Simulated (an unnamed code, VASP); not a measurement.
# Cross-check of GaN between VASP and the unnamed code, part 2 of 2

One calculation is typed for both programs; each brings its own data sets. How far apart do they land? The structure shown comes from an earlier run, which isn't shown and may have moved the atoms alone.

VASP 6.6.1 and the unnamed code.

So far: Set-up; the unnamed code: elastic constants, LDA.

## (3) VASP: elastic constants, LDA

Level of this step: LDA; plane waves and PAW (Ga_d, N) (VASP).

The same cell, functional (in two slightly different forms) and mesh now go to VASP, with its own data sets.

Lines of VASP's logs that name or quote its potential files are left out.

Contents of INCAR:

```
SYSTEM = GaN
PREC = Accurate
ENCUT = 600
EDIFF = 1E-08
NELM = 120
ISMEAR = 0
SIGMA = 0.01
LREAL = .FALSE.
ALGO = Normal
GGA = PW92
NBANDS = 15
LORBIT = 11
LWAVE = .FALSE.
LCHARG = .FALSE.
ISIF = 3
IBRION = 6
NFREE = 2
POTIM = 0.015
NSW = 1
LASPH = .TRUE.
GGA_COMPAT = .FALSE.
EFERMI = MIDGAP
KPAR = 2
```

Contents of POSCAR:

```
GaN
1.0
   -2.2266152226      0.0000000000      2.2266152226
    0.0000000000      2.2266152226      2.2266152226
   -2.2266152226      2.2266152226      0.0000000000
Ga N
1 1
Direct
    0.0000000000      0.0000000000      0.0000000000
    0.7500000000      0.7500000000      0.7500000000
```

Contents of KPOINTS:

```
Automatic mesh
0
Gamma
12 12 12
0 0 0
```

PAW data sets: Ga_d and N (LDA family, release 64).

Command:

```console
> mpirun -np 2 vasp_std
```

Log:

```text
[banner, memory and clock lines left out]
running    2 mpi-ranks, on    1 nodes
 distrk:  each k-point on    1 cores,    2 groups
 distr:  one band on    1 cores,    1 groups

 POSCAR found type information on POSCAR GaN
 POSCAR found :  2 types and       2 ions
|                                                                             |
|               ----> ADVICE to this user running VASP <----                  |
|                                                                             |
|     You enforced a specific xc type in the INCAR file but a different       |
|     [... a line on the potential file left out ...]
|     I HOPE YOU KNOW WHAT YOU ARE DOING!                                     |
|                                                                             |

 LDA part: xc-table for (Slater(with rela. corr.)+PW92), standard interpolation
 POSCAR, INCAR and KPOINTS ok, starting setup
 FFT: planning ... GRIDC
 FFT: planning ... GRID_SOFT
 FFT: planning ... GRID
 WAVECAR not read
 entering main loop
       N       E                     dE             d eps       ncg     rms          rms(c)
DAV:   1     0.854437991829E+02    0.85444E+02   -0.10139E+04  2438   0.234E+03
DAV:   2    -0.967788315907E+01   -0.95122E+02   -0.89091E+02  2433   0.357E+02
DAV:   3    -0.159708315587E+02   -0.62929E+01   -0.62633E+01  2426   0.768E+01
DAV:   4    -0.160437299402E+02   -0.72898E-01   -0.72877E-01  2700   0.874E+00
DAV:   5    -0.160446493298E+02   -0.91939E-03   -0.91938E-03  2604   0.952E-01    0.764E+00
DAV:   6    -0.140073874177E+02    0.20373E+01   -0.52500E+00  3233   0.443E+01    0.266E+00
DAV:   7    -0.139800770436E+02    0.27310E-01   -0.26848E-01  2482   0.647E+00    0.168E+00
DAV:   8    -0.139552567431E+02    0.24820E-01   -0.69753E-02  2545   0.301E+00    0.693E-01
DAV:   9    -0.139519631202E+02    0.32936E-02   -0.12625E-02  2978   0.253E+00    0.197E-01
DAV:  10    -0.139520228329E+02   -0.59713E-04   -0.15978E-03  2766   0.588E-01    0.780E-02
DAV:  11    -0.139519544824E+02    0.68350E-04   -0.22760E-04  3248   0.282E-01    0.110E-02
DAV:  12    -0.139519564935E+02   -0.20110E-05   -0.18160E-05  2496   0.493E-02    0.148E-03
DAV:  13    -0.139519564660E+02    0.27465E-07   -0.63710E-07  3336   0.157E-02    0.122E-03
DAV:  14    -0.139519564691E+02   -0.30705E-08   -0.36445E-08  2425   0.194E-03
   1 F= -.13951956E+02 E0= -.13951956E+02  d E =0.000000E+00
[... from here on, the cycles between the ionic steps are left out ...]
   2 F= -.13949715E+02 E0= -.13949715E+02  d E =0.000000E+00
   3 F= -.13945156E+02 E0= -.13945156E+02  d E =0.000000E+00
   9 F= -.13948704E+02 E0= -.13948704E+02  d E =0.000000E+00
  10 F= -.13948704E+02 E0= -.13948704E+02  d E =0.000000E+00
  11 F= -.13948704E+02 E0= -.13948704E+02  d E =0.000000E+00
  12 F= -.13948704E+02 E0= -.13948704E+02  d E =0.000000E+00
  13 F= -.13948704E+02 E0= -.13948704E+02  d E =0.000000E+00
  14 F= -.13950454E+02 E0= -.13950454E+02  d E =0.000000E+00
  15 F= -.13950454E+02 E0= -.13950454E+02  d E =0.000000E+00
  16 F= -.13950454E+02 E0= -.13950454E+02  d E =0.000000E+00
 Finite differences progress:
  Degree of freedom:   8/  8
  Displacement:        1/  2
  Total:              15/ 16
 bond charge predicted
       N       E                     dE             d eps       ncg     rms          rms(c)
DAV:   1    -0.139504636581E+02   -0.10121E-04   -0.21914E+00  8456   0.873E+00    0.214E-01
DAV:   2    -0.139509410605E+02   -0.47740E-03   -0.20398E-02 10101   0.138E+00    0.108E-01
DAV:   3    -0.139504485121E+02    0.49255E-03   -0.11119E-03  9926   0.433E-01    0.273E-02
DAV:   4    -0.139504574106E+02   -0.88985E-05   -0.15206E-04 10102   0.114E-01    0.201E-02
DAV:   5    -0.139504540105E+02    0.34000E-05   -0.33488E-06 10879   0.245E-02    0.763E-03
DAV:   6    -0.139504535218E+02    0.48879E-06   -0.13153E-06  9709   0.162E-02    0.152E-03
DAV:   7    -0.139504535300E+02   -0.82655E-08   -0.10964E-07 10094   0.375E-03    0.794E-04
DAV:   8    -0.139504535296E+02    0.44793E-09   -0.39342E-09  5915   0.929E-04
  17 F= -.13950454E+02 E0= -.13950454E+02  d E =0.000000E+00
 Finite differences progress:
  Degree of freedom:   8/  8
  Displacement:        2/  2
  Total:              16/ 16
```

From OUTCAR (step 3):

```text
ion  position               nearest neighbor table
   1  0.000  0.000  0.000-   2 1.93   2 1.93   2 1.93   2 1.93
   2  0.750  0.750  0.750-   1 1.93   1 1.93   1 1.93   1 1.93

  LATTYP: Found a face centered cubic cell.
 ALAT       =     4.4532304452

 Subroutine GETGRP returns: Found 24 space group operations
 (whereof 24 operations were pure point group operations)

The static configuration has the point symmetry T_d .

 Found     72 irreducible k-points:

   k-points           NKPTS =     72   k-points in BZ     NKDIM =     72   number of bands    NBANDS=     15

   dimension x,y,z NGX =    28 NGY =   28 NGZ =   28
   dimension x,y,z NGXF=    56 NGYF=   56 NGZF=   56

   ENCUT  =  600.0 eV  44.10 Ry    6.64 a.u.   6.29  6.29  6.29*2*pi/ulx,y,z

   NELECT =      18.0000    total number of electrons

 k-points in reciprocal lattice and weights: Automatic mesh
   0.00000000  0.00000000  0.00000000       0.001
   0.08333333  0.00000000  0.00000000       0.005
   0.16666667  0.00000000  0.00000000       0.005
   0.25000000  0.00000000  0.00000000       0.005
   0.33333333  0.00000000  0.00000000       0.005
   0.41666667  0.00000000  0.00000000       0.005
   0.50000000  0.00000000  0.00000000       0.002
   0.08333333  0.08333333  0.00000000       0.003
   0.16666667  0.08333333  0.00000000       0.014
[...]
-0.33333333  0.50000000  0.16666667       0.007
  -0.25000000  0.50000000  0.25000000       0.003

 average (electrostatic) potential at core
       1 -64.3632       2 -61.6243

 E-fermi :   6.4413

 k-point     1 :       0.0000    0.0000    0.0000
  band No.  band energies     occupation
    ...
      5      -7.8064      2.00000
      6      -7.8063      2.00000
      7       5.4043      2.00000
      8       5.4354      2.00000
      9       5.4636      2.00000
     10       7.4190      0.00000
     11      15.7506      0.00000
     12      15.7738      0.00000
     13      15.7996      0.00000
     14      23.2305      0.00000
    ...

 k-point     2 :       0.0833    0.0000    0.0000
  band No.  band energies     occupation
    ...
      5      -7.8076      2.00000
      6      -7.8074      2.00000
      7       4.6448      2.00000
      8       5.3241      2.00000
      9       5.3672      2.00000
     10       8.0422      0.00000
     11      15.3903      0.00000
     12      15.8848      0.00000
     13      15.9255      0.00000
     14      23.2167      0.00000
    ...

 k-point     3 :       0.1667    0.0000    0.0000
  band No.  band energies     occupation
    ...
      5      -7.8083      2.00000
      6      -7.8080      2.00000
      7       3.1612      2.00000
      8       5.1152      2.00000
      9       5.1644      2.00000
     10       8.9674      0.00000
     11      14.7126      0.00000
     12      16.1156      0.00000
     13      16.1820      0.00000
     14      22.2979      0.00000
    ...

  Total        0.1494140      0.1542425      0.1542425      0.0000000      0.1420199      0.0000000
  in kB       10.8426763     11.1930696     11.1930696      0.0000000     10.3061010      0.0000000
  external PRESSURE =      11.0762718 kB  Pullay stress =       0.0000000 kB

  energy-cutoff  :      600.00
  volume of cell :       22.08
      direct lattice vectors                 reciprocal lattice vectors
    -2.226615223  0.000000000  2.226615223    -0.224556086 -0.224556086  0.224556086
     0.000000000  2.226615223  2.226615223     0.224556086  0.224556086  0.224556086
    -2.226615223  2.226615223  0.000000000    -0.224556086  0.224556086 -0.224556086

 POSITION                                       TOTAL-FORCE (eV/Angst)
 -----------------------------------------------------------------------------------
      0.00000      0.00000      0.00000        -0.200340      0.000000      0.000000
     -3.35492      3.33992      3.33992         0.200340      0.000000      0.000000
 -----------------------------------------------------------------------------------
    total drift:                               -0.000024     -0.000001     -0.000001

  FREE ENERGIE OF THE ION-ELECTRON SYSTEM (eV)
  ---------------------------------------------------
  free  energy   TOTEN  =       -13.9504535296 eV

  energy  without entropy=      -13.9504535296  energy(sigma->0) =      -13.95045353

  SYMMETRIZED ELASTIC MODULI (kBar)
 Direction    XX          YY          ZZ          XY          YZ          ZX
 --------------------------------------------------------------------------------
 XX        2903.1893   1622.6383   1622.6383      0.0000     -0.0000      0.0000
 YY        1622.6383   2903.1893   1622.6383     -0.0000     -0.0000     -0.0000
 ZZ        1622.6383   1622.6383   2903.1893      0.0000     -0.0000     -0.0000
 XY           0.0000     -0.0000      0.0000   2102.7046      0.0000      0.0000
 YZ          -0.0000     -0.0000     -0.0000      0.0000   2102.7046      0.0000
 ZX           0.0000     -0.0000     -0.0000      0.0000      0.0000   2102.7046
 --------------------------------------------------------------------------------

 Eigenvectors and eigenvalues of the dynamical matrix
 ----------------------------------------------------

   1 f  =   16.732616 THz   105.134128 2PiTHz  558.139999 cm-1    69.200509 meV
             X         Y         Z           dx          dy          dz
      0.000000  0.000000  0.000000     0.000000    0.408915    0.000000
     -3.339923  3.339923  3.339923     0.000000   -0.912572    0.000000

   2 f  =   16.732616 THz   105.134128 2PiTHz  558.139999 cm-1    69.200509 meV
             X         Y         Z           dx          dy          dz
      0.000000  0.000000  0.000000    -0.408915    0.000000    0.000000
     -3.339923  3.339923  3.339923     0.912572    0.000000    0.000000

   3 f  =   16.732616 THz   105.134128 2PiTHz  558.139999 cm-1    69.200509 meV
             X         Y         Z           dx          dy          dz
      0.000000  0.000000  0.000000     0.000000    0.000000   -0.408915
     -3.339923  3.339923  3.339923     0.000000    0.000000    0.912572

   4 f/i=    0.000362 THz     0.002277 2PiTHz    0.012089 cm-1     0.001499 meV
             X         Y         Z           dx          dy          dz
      0.000000  0.000000  0.000000     0.912572    0.000000    0.000000
     -3.339923  3.339923  3.339923     0.408915    0.000000    0.000000

   5 f/i=    0.000362 THz     0.002277 2PiTHz    0.012089 cm-1     0.001499 meV
             X         Y         Z           dx          dy          dz
      0.000000  0.000000  0.000000     0.000000   -0.912572    0.000000
     -3.339923  3.339923  3.339923     0.000000   -0.408915    0.000000

   6 f/i=    0.000362 THz     0.002277 2PiTHz    0.012089 cm-1     0.001499 meV
             X         Y         Z           dx          dy          dz
      0.000000  0.000000  0.000000     0.000000    0.000000    0.912572
     -3.339923  3.339923  3.339923     0.000000    0.000000    0.408915

 ELASTIC MODULI CONTR FROM IONIC RELAXATION (kBar)
 Direction    XX          YY          ZZ          XY          YZ          ZX
 --------------------------------------------------------------------------------
 XX          -0.0000      0.0000      0.0000      0.0000     -0.0000      0.0000
 YY           0.0000     -0.0000      0.0000      0.0000      0.0000     -0.0000
 ZZ           0.0000      0.0000     -0.0000     -0.0000      0.0000      0.0000
 XY           0.0000      0.0000     -0.0000   -486.8721      0.0000      0.0000
 YZ          -0.0000      0.0000      0.0000      0.0000   -486.8721      0.0000
 ZX           0.0000     -0.0000      0.0000      0.0000      0.0000   -486.8721
 --------------------------------------------------------------------------------

 TOTAL ELASTIC MODULI (kBar)
 Direction    XX          YY          ZZ          XY          YZ          ZX
 --------------------------------------------------------------------------------
 XX        2903.1893   1622.6383   1622.6383      0.0000     -0.0000      0.0000
 YY        1622.6383   2903.1893   1622.6383     -0.0000     -0.0000     -0.0000
 ZZ        1622.6383   1622.6383   2903.1893     -0.0000     -0.0000     -0.0000
 XY           0.0000     -0.0000     -0.0000   1615.8325      0.0000      0.0000
 YZ          -0.0000     -0.0000     -0.0000      0.0000   1615.8325      0.0000
 ZX           0.0000     -0.0000     -0.0000      0.0000      0.0000   1615.8325
 --------------------------------------------------------------------------------

 total charge
# of ion       s       p       d       tot
------------------------------------------
    1        0.804   0.954  10.200  11.959
    2        1.207   2.512   0.000   3.719
--------------------------------------------------
tot          2.011   3.466  10.200  15.678

[... 3 further parts left out ...]
```

The last energy, forces, stress and levels in OUTCAR belong to the last displaced cell, not to the cell of POSCAR.

Levels, forces or a CONTCAR printed for this step are those of its last displaced cell, not of the structure at rest.

## (4) Differences

Known differences besides the potentials themselves: fixed occupations in the unnamed code, narrow Gaussian smearing in VASP; the cutoff is 1387.78 eV in the unnamed code and 600 eV in VASP; VASP's log shows a relativistic correction to its local exchange, the unnamed code's none; VASP takes each elastic constant from one size of strain, the unnamed code from those that its log lists. Total energies have different zeros and are not compared.

The two programs side by side:

```csv
quantity,unnamed code,VASP,difference
C11 (GPa),289.8,290.3,-0.19 %
C22 (GPa),289.8,290.3,-0.19 %
C33 (GPa),289.8,290.3,-0.19 %
C12 (GPa),159.1,162.3,-1.95 %
C13 (GPa),159.1,162.3,-1.95 %
C23 (GPa),159.1,162.3,-1.95 %
C44 (GPa),160.7,161.6,-0.54 %
C55 (GPa),160.7,161.6,-0.54 %
C66 (GPa),160.7,161.6,-0.54 %
```

## (5) Results

- difference in C12 (elastic constants, LDA): -1.9 %

The difference in C12 is -1.9 % (elastic constants, LDA), within the 5 % picked in this series as the mark of a large difference. How closely two codes agree says nothing of how well the functional describes the real material.

[Lines on the potential files, build, host, timing and source positions are cut from VASP's logs without a mark.]

[Logs are printed without paths, hosts, clocks, repeated set-up lines and the standing remarks that a program may print on its own settings, such as how far it seeks lower states.]

[Hosts, paths, dates, database ids (printed as entryN), source tags and the programs' standing remarks are cut or masked in the printed files.]

[VASP runs that did not converge can be left out without a line of their own.]
